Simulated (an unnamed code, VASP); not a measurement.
# LiBr in two plane-wave programs

Aim: how closely do two programs agree when they are given the same cell, functional and k mesh? The cell is taken from a series of VASP runs on this material, whose earlier steps may have relaxed, scaled or displaced it; both programs get it as it stands.

Main program and level: unnamed code; plane waves, with VASP 6.6.1 beside it; band structure at HSE06, spin-orbit coupling.

## 1. Starting point

It takes space group Fm-3m (No. 225, cubic). Conventional cell: a = 5.501 Å, b = 5.501 Å, c = 5.501 Å, α = 90.00°, β = 90.00°, γ = 90.00°. Nearest to Br lie 6 Li at 2.75 Å. Nearest to Li lie 6 Br at 2.75 Å. Farther neighbours and most contacts between anions are not listed.

Structure file:

```xyz
2
Lattice="0.0000 2.7506 2.7506 2.7506 0.0000 2.7506 2.7506 2.7506 0.0000" Properties=species:S:1:pos:R:3 pbc="T T T"
Br    2.7506    2.7506    2.7506
Li    0.0000    0.0000    0.0000
```

## 2. VASP: band structure, HSE06, spin-orbit coupling

Levels along a path test the potential and the projectors away from the mesh points.

Lines of VASP's logs that name or quote its potential files are left out.

The run reads the wave functions of an earlier VASP run, which isn't shown here.

File INCAR:

```
SYSTEM = LiBr
PREC = Accurate
ENCUT = 580
EDIFF = 1E-06
NELM = 100
ISMEAR = 0
SIGMA = 0.03
LREAL = .FALSE.
ALGO = Normal
LHFCALC = .TRUE.
AEXX = 0.25
GGA = PE
HFSCREEN = 0.2
LASPH = .TRUE.
LNONCOLLINEAR = .TRUE.
MAGMOM = 0 0 0 0 0 0
NBANDS = 22
GGA_COMPAT = .FALSE.
LSORBIT = .TRUE.
PRECFOCK = Fast
LORBIT = 11
LWAVE = .FALSE.
LCHARG = .FALSE.
KPAR = 4
```

File POSCAR:

```
LiBr
1.0
    0.0000000000      2.7506500000      2.7506500000
    2.7506500000      0.0000000000      2.7506500000
    2.7506500000      2.7506500000      0.0000000000
Br Li
1 1
Direct
    0.5000000000      0.5000000000      0.5000000000
    0.0000000000      0.0000000000      0.0000000000
```

File KPOINTS:

```
Automatic mesh
0
Gamma
5 5 5
0 0 0
```

File KPOINTS_OPT:

```
Line mode
10
Line-mode
Reciprocal
  0.00000000   0.00000000   0.00000000 GAMMA
  0.50000000   0.00000000   0.50000000 X

  0.50000000   0.00000000   0.50000000 X
  0.50000000   0.25000000   0.75000000 W

  0.50000000   0.25000000   0.75000000 W
  0.37500000   0.37500000   0.75000000 K

  0.37500000   0.37500000   0.75000000 K
  0.00000000   0.00000000   0.00000000 GAMMA

  0.00000000   0.00000000   0.00000000 GAMMA
  0.50000000   0.50000000   0.50000000 L

  0.50000000   0.50000000   0.50000000 L
  0.62500000   0.25000000   0.62500000 U

  0.62500000   0.25000000   0.62500000 U
  0.50000000   0.25000000   0.75000000 W

  0.50000000   0.25000000   0.75000000 W
  0.50000000   0.50000000   0.50000000 L

  0.50000000   0.50000000   0.50000000 L
  0.37500000   0.37500000   0.75000000 K

  0.62500000   0.25000000   0.62500000 U
  0.50000000   0.00000000   0.50000000 X
```

PAW data sets: Br and Li_sv (PBE family, release 64).

Run with:

```sh
mpirun -np 4 vasp_ncl
```

Numbers of over 12 decimals in the logs are rounded to 6 here.

Output:

```text
[banner, memory and clock lines left out]
running    4 mpi-ranks, on    1 nodes
 distrk:  each k-point on    1 cores,    4 groups
 distr:  one band on    1 cores,    1 groups

 POSCAR found type information on POSCAR BrLi
 POSCAR found :  2 types and       2 ions
 LDA part: xc-table for (Slater+PW92), standard interpolation
 found WAVECAR, reading the header
 POSCAR, INCAR and KPOINTS ok, starting setup
 FFT: planning ... GRIDC
 FFT: planning ... GRID_SOFT
 FFT: planning ... GRID
 reading WAVECAR
 the WAVECAR file was read successfully
 initial charge from wavefunction
 entering main loop
       N       E                     dE             d eps       ncg     rms          rms(c)
DAV:   1    -0.763951295706E+01   -0.76395E+01   -0.47957E-01   606   0.567E+00    0.110E+00
DAV:   2    -0.764454385152E+01   -0.50309E-02   -0.15811E-02   512   0.111E+00    0.737E-01
DAV:   3    -0.764255806233E+01    0.19858E-02   -0.73025E-04   560   0.247E-01    0.443E-01
DAV:   4    -0.764196151848E+01    0.59654E-03   -0.43668E-04   638   0.143E-01    0.266E-01
DAV:   5    -0.764181506896E+01    0.14645E-03   -0.11245E-04   698   0.745E-02    0.159E-01
DAV:   6    -0.764177752757E+01    0.37541E-04   -0.29787E-05   726   0.410E-02    0.940E-02
DAV:   7    -0.764176844550E+01    0.90821E-05   -0.96785E-06   664   0.248E-02    0.551E-02
DAV:   8    -0.764176674438E+01    0.17011E-05   -0.31134E-06   618   0.153E-02    0.321E-02
DAV:   9    -0.764176663763E+01    0.10676E-06   -0.10498E-06   458   0.987E-03
   1 F= -.76417666E+01 E0= -.76417666E+01  d E =-.159573E-26  mag=    -0.0000    -0.0000    -0.0000
 Start KPOINTS_OPT (optional k-point list driver)
k-point batch [1-10\100]
       N       E                     dE             ncg
DAV:   1    -0.629383291203E+03   -0.22368E+04      440
DAV:   2    -0.126515993495E+04   -0.63578E+03      542
DAV:   3    -0.134053881638E+04   -0.75379E+02      868
DAV:   4    -0.134206033334E+04   -0.15215E+01      530
DAV:   5    -0.134209947059E+04   -0.39137E-01      672
DAV:   6    -0.134209982457E+04   -0.35398E-03      544
DAV:   7    -0.134209983354E+04   -0.89738E-05      640
DAV:   8    -0.134209983371E+04   -0.17178E-06      454
[...]
k-point batch [91-100\100]
       N       E                     dE             ncg
DAV:   1    -0.751070325641E+03   -0.46459E+04      440
DAV:   2    -0.132524371178E+04   -0.57417E+03      538
DAV:   3    -0.138713681328E+04   -0.61893E+02      824
DAV:   4    -0.138858401160E+04   -0.14472E+01      528
DAV:   5    -0.138862154460E+04   -0.37533E-01      676
DAV:   6    -0.138862180781E+04   -0.26321E-03      578
DAV:   7    -0.138862181317E+04   -0.53587E-05      602
DAV:   8    -0.138862181336E+04   -0.18417E-06      428
```

OUTCAR, selected parts (step 2):

```text
ion  position               nearest neighbor table
   1  0.500  0.500  0.500-
   2  0.000  0.000  0.000-

  LATTYP: Found a face centered cubic cell.
 ALAT       =     5.5013000000

 Subroutine GETGRP returns: Found 48 space group operations
 (whereof 48 operations were pure point group operations)

The static configuration has the point symmetry O_h .

 Found     10 irreducible k-points:

   k-points           NKPTS =     10   k-points in BZ     NKDIM =    125   number of bands    NBANDS=     22

   dimension x,y,z NGX =    32 NGY =   32 NGZ =   32
   dimension x,y,z NGXF=    64 NGYF=   64 NGZF=   64

   ENCUT  =  580.0 eV  42.63 Ry    6.53 a.u.   7.64  7.64  7.64*2*pi/ulx,y,z

   NELECT =      10.0000    total number of electrons

 k-points in reciprocal lattice and weights: Automatic mesh
   0.00000000  0.00000000  0.00000000       0.008
   0.20000000  0.00000000  0.00000000       0.064
   0.40000000  0.00000000  0.00000000       0.064
   0.20000000  0.20000000  0.00000000       0.048
   0.40000000  0.20000000  0.00000000       0.192
  -0.40000000  0.20000000  0.00000000       0.192
  -0.20000000  0.20000000  0.00000000       0.096
   0.40000000  0.40000000  0.00000000       0.048
  -0.40000000  0.40000000  0.00000000       0.096
  -0.40000000  0.40000000  0.20000000       0.192

  exchange ACFDT corr.  =         0.00000000  see jH, gK, PRB 81, 115126

 average (electrostatic) potential at core
       1 -59.8196       2 -57.6201

 E-fermi :  -0.1311

 k-point     1 :       0.0000    0.0000    0.0000
  band No.  band energies     occupation
    ...
      6      -0.9214      1.00000
      7      -0.3505      1.00000
      8      -0.3505      1.00000
      9      -0.3505      1.00000
     10      -0.3505      1.00000
     11       5.6365      0.00000
     12       5.6365      0.00000
     13      11.2903      0.00000
     14      11.2903      0.00000
     15      11.2903      0.00000
    ...

 k-point     2 :       0.2000    0.0000    0.0000
  band No.  band energies     occupation
    ...
      6      -1.9008      1.00000
      7      -0.7854      1.00000
      8      -0.7854      1.00000
      9      -0.4599      1.00000
     10      -0.4599      1.00000
     11       6.5884      0.00000
     12       6.5884      0.00000
     13      10.3341      0.00000
     14      10.3341      0.00000
     15      10.4828      0.00000
    ...

 k-point     3 :       0.4000    0.0000    0.0000
  band No.  band energies     occupation
    ...
      6      -3.4358      1.00000
      7      -0.9746      1.00000
      8      -0.9746      1.00000
      9      -0.6205      1.00000
     10      -0.6205      1.00000
     11       6.4007      0.00000
     12       6.4007      0.00000
     13       9.0725      0.00000
     14       9.0725      0.00000
     15       9.0744      0.00000
    ...

  energy-cutoff  :      580.00
  volume of cell :       41.62
      direct lattice vectors                 reciprocal lattice vectors
     0.000000000  2.750650000  2.750650000    -0.181775217  0.181775217  0.181775217
     2.750650000  0.000000000  2.750650000     0.181775217 -0.181775217  0.181775217
     2.750650000  2.750650000  0.000000000     0.181775217  0.181775217 -0.181775217

 POSITION                                       TOTAL-FORCE (eV/Angst)
 -----------------------------------------------------------------------------------
      2.75065      2.75065      2.75065        -0.000000      0.000000     -0.000000
      0.00000      0.00000      0.00000         0.000000      0.000000      0.000000
 -----------------------------------------------------------------------------------
    total drift:                                0.000000     -0.000001      0.000001

  FREE ENERGIE OF THE ION-ELECTRON SYSTEM (eV)
  ---------------------------------------------------
  free  energy   TOTEN  =        -7.6417666376 eV

  energy  without entropy=       -7.6417666376  energy(sigma->0) =       -7.64176664

 Spin-Orbit-Coupling matrix elements
 Ion:    1  E_soc:     -0.0487304
 Ion:    2  E_soc:     -0.0000005

 total charge
# of ion       s       p       d       tot
------------------------------------------
    1        1.596   3.348   0.004   4.948
    2        2.003   0.032   0.000   2.035
--------------------------------------------------
tot          3.599   3.381   0.004   6.984

 magnetization (x)
# of ion       s       p       d       tot
------------------------------------------
    1        0.000   0.000   0.000   0.000
    2        0.000   0.000   0.000   0.000
--------------------------------------------------
tot          0.000   0.000   0.000   0.000

 magnetization (y)
# of ion       s       p       d       tot
------------------------------------------
    1        0.000   0.000  -0.000   0.000
    2        0.000  -0.000   0.000   0.000
--------------------------------------------------
tot          0.000  -0.000  -0.000   0.000

 magnetization (z)
# of ion       s       p       d       tot
------------------------------------------
    1        0.000   0.000  -0.000  -0.000
    2        0.000   0.000   0.000   0.000
--------------------------------------------------
tot          0.000   0.000  -0.000  -0.000

[... 3 further parts left out ...]
```

The k-mesh is coarse for exact exchange; levels may shift by about 0.1 eV on a finer one.

[end of part 1 of 2]

[Lines on the potential files, build, host, timing and source positions are cut from VASP's logs without a mark.]

[Logs are printed without paths, hosts, clocks, repeated set-up lines and the standing remarks that a program may print on its own settings, such as how far it seeks lower states.]

[Hosts, paths, dates, database ids (printed as entryN), source tags and the programs' standing remarks are cut or masked in the printed files.]
